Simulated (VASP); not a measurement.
# TcMo (Cmmm) in VASP: further runs, part 2 of 2

VASP 6.6.1. The steps go on from the part before.

### Step 3. Single point, BLYP

INCAR reads:

```
PREC = Accurate ; ENCUT = 500
EDIFF = 1E-6 ; ISMEAR = 1
SIGMA = 0.02 ; LREAL = F
LASPH = T ; NELM = 120
ALGO = Normal ; ISIF = 2
LWAVE = F ; LCHARG = T
GGA = B5 ; ALDAX = 1.0
AGGAX = 1.0 ; AGGAC = 1.0
ALDAC = 0.0 ; LELF = T
LVHAR = T ; NBANDS = 20
GGA_COMPAT = F
```

KPOINTS reads:

```
Automatic mesh
0
Gamma
  9 9 5
```

POSCAR reads:

```
TcMo
1.0
    1.5490510000     -2.2403620000      0.0000000000
    1.5490510000      2.2403620000      0.0000000000
    0.0000000000      0.0000000000      4.4224910000
Tc Mo
1 1
Direct
    0.5000000000      0.5000000000      0.5000000000
    0.0000000000      0.0000000000      0.0000000000
```

Potentials or basis: VASP PAW PBE potentials, release 64 (Tc_pv, Mo_sv).

Started as:

```
$ cat potpaw_PBE.64/Tc_pv/POTCAR potpaw_PBE.64/Mo_sv/POTCAR > POTCAR
$ mpirun -np 1 vasp_std > vasp.out
```

OUTCAR:

```text
PREC = Accurate
   ENCUT = 500
   EDIFF = 1E-6
   ISMEAR = 1
   LREAL = F
   LASPH = T
   NELM = 120
   ISIF = 2
   GGA = B5

 ion  position               nearest neighbor table
   1  0.500  0.500  0.500-   2 2.70   2 2.70   2 2.70   2 2.70   2 3.15   2 3.15   2 3.15   2 3.15

   2  0.000  0.000  0.000-   1 2.70   1 2.70   1 2.70   1 2.70   1 3.15   1 3.15   1 3.15   1 3.15

  LATTYP: Found a base centered orthorhombic cell.
 ALAT       =     3.0981020000
 B/A-ratio  =     1.4462803355
 C/A-ratio  =     1.4274839886

  Lattice vectors:

 A1 = (   1.5490510000,  -2.2403620000,   0.0000000000)
 A2 = (   1.5490510000,   2.2403620000,   0.0000000000)
 A3 = (   0.0000000000,   0.0000000000,   4.4224910000)

Analysis of symmetry for initial positions (statically):
=====================================================================
 Subroutine PRICEL returns:
 Original cell was already a primitive cell.

 Routine SETGRP: Setting up the symmetry group for a
 base centered orthorhombic supercell.

 Subroutine GETGRP returns: Found  8 space group operations
[... 153 lines left out ...]
   NGX =  9   NGY =  9   NGZ = 17

 number of electron      27.0000001 magnetization

 Free energy of the ion-electron system (eV)
  ---------------------------------------------------
  ext. energy  EPLUGINS =         0.00000000
  ---------------------------------------------------
  free energy    TOTEN  =       -18.21641955 eV

  energy without entropy =      -18.21647972  energy(sigma->0) =      -18.21643961

 E-fermi :  13.1074     XC(G=0): -12.7994

 val. band max:       13.1018044036   @ k =   0.3333  -0.0000   0.0000
 cond. band min:      13.1097397508   @ k =  -0.3333   0.3333   0.2000
 fundamental gap:      0.0079353472
 Fermi energy:        13.1073831676

 k-point     1 :       0.0000    0.0000    0.0000
  band No.  band energies     occupation
      1     -48.0805      2.00000
      2     -26.2390      2.00000
      3     -25.7964      2.00000
      4     -25.6090      2.00000
      5     -22.2252      2.00000
      6     -21.7688      2.00000
[... 541 lines left out ...]
     19      21.6426      0.00000
     20      22.9506      0.00000

 [... further k-points ...]
[... 5 lines left out ...]
  --------------------------------------------------------------------------------------
  -------------------------------------------------------------------------------------
  Total        1.7897803      1.2237062      1.6811406      0.0000000      0.0000000      0.0000000
  in kB       93.4177564     63.8714634     87.7472988      0.0000000      0.0000000      0.0000000
  external PRESSURE =      81.6788395 kB  Pullay stress =       0.0000000 kB

 VOLUME and BASIS-vectors are now :
 -----------------------------------------------------------------------------
  energy-cutoff  :      500.00
  volume of cell :       30.70
      direct lattice vectors                 reciprocal lattice vectors
     1.549051000 -2.240362000  0.000000000     0.322778269 -0.223178219  0.000000000
     1.549051000  2.240362000  0.000000000     0.322778269  0.223178219  0.000000000
     0.000000000  0.000000000  4.422491000     0.000000000  0.000000000  0.226116910

 POSITION                                       TOTAL-FORCE (eV/Angst)
 -----------------------------------------------------------------------------------
      1.54905      0.00000      2.21125         0.000000      0.000000      0.000000
      0.00000      0.00000      0.00000        -0.000000     -0.000000      0.000000
 -----------------------------------------------------------------------------------
    total drift:                                0.000000      0.000000      0.000000

  FREE ENERGIE OF THE ION-ELECTRON SYSTEM (eV)
  ---------------------------------------------------
  free  energy   TOTEN  =       -18.2164195534 eV

  energy  without entropy=      -18.2164797248  energy(sigma->0) =      -18.21643961
```

Wall time 49 s (1 thread of AMD EPYC 7R43 (Zen 3), shared host); peak memory 0.13 GiB.

Results:

```yaml
Free_energy: -18.2164 eV
Pressure: 8.2 GPa
Band_gap_on_the_k_mesh: zero (an odd number of electrons rules out a gap without spin polarisation)
```

Caveat: the cell stands under pressure; the PAW data sets were made with another functional, which shifts forces and pressure a little.

### Step 4. Single point, LDA

INCAR reads:

```
ALGO     = Normal         # electronic algorithm
EDIFF    = 1E-6           # SCF threshold, eV
ENCUT    = 500            # plane-wave cutoff, eV
GGA      = CA             # functional
GGA_COMPAT= False        
ISIF     = 2              # what is computed and relaxed
ISMEAR   = 1              # smearing method
LASPH    = True           # aspherical terms in the spheres
LCHARG   = True           # write CHGCAR
LELF     = True           # ELF
LREAL    = False          # projectors in reciprocal space
LVHAR    = True         
LWAVE    = False          # write WAVECAR
NBANDS   = 20             # bands
NELM     = 120            # most SCF steps
PREC     = Accurate       # precision mode
SIGMA    = 0.02           # smearing width, eV
```

KPOINTS reads:

```
k-points
0
Gamma
  9 9 5
```

POSCAR is that of step 3.

Potentials or basis: VASP PAW LDA potentials, release 64 (Tc_pv, Mo_sv).

Started as:

```
$ cat potpaw_LDA.64/Tc_pv/POTCAR potpaw_LDA.64/Mo_sv/POTCAR > POTCAR
$ mpirun -np 1 vasp_std > vasp.out
```

It took 31 s on 1 thread of AMD EPYC 7R43 (Zen 3), shared host; peak memory 0.12 GiB.

The run converged. Its results:

| Item | Value |
| --- | --- |
| Free energy | -23.5469 eV |
| Pressure | -15.9 GPa |
| Band gap on the k mesh | zero (an odd number of electrons rules out a gap without spin polarisation) |

Stress tensor (GPa, compression positive):
```
-15.26   0.00   0.00
  0.00 -17.06   0.00
  0.00   0.00 -15.23
```

Levels at points of the mesh, in eV from the Fermi level:
```
           k point  band 9  band 10  band 11  band 12  band 13  band 14  band 15  band 16  band 17  band 18
(0.00, 0.00, 0.00)   -5.66    -3.71    -2.05    -1.99    -1.71     0.42     0.64     1.26     1.35     1.83
```

Caveat: the cell stands under tension.

### Step 5. Overview

| level | potentials or basis | gap on the mesh (eV) | pressure (GPa) |
| --- | --- | --- | --- |
| PBEsol | VASP PAW PBE potentials, release 64 (Tc_pv, Mo_sv) | none | -11.6 |
| BLYP | VASP PAW PBE potentials, release 64 (Tc_pv, Mo_sv) | none | 8.2 |
| LDA | VASP PAW LDA potentials, release 64 (Tc_pv, Mo_sv) | none | -15.9 |

Alike in all rows: task single point; no spin polarisation; cell as given; k mesh 9 × 9 × 5; cutoff (eV) 500; smearing methfessel-paxton 0.02 eV.

Caveats: the cell stands under tension (at least some runs); the PAW data sets were made with another functional, which shifts forces and pressure a little (at least some runs); the cell stands under pressure (at least some runs).

Total energies depend on the potentials used, so only differences within one code and one set of settings carry meaning.
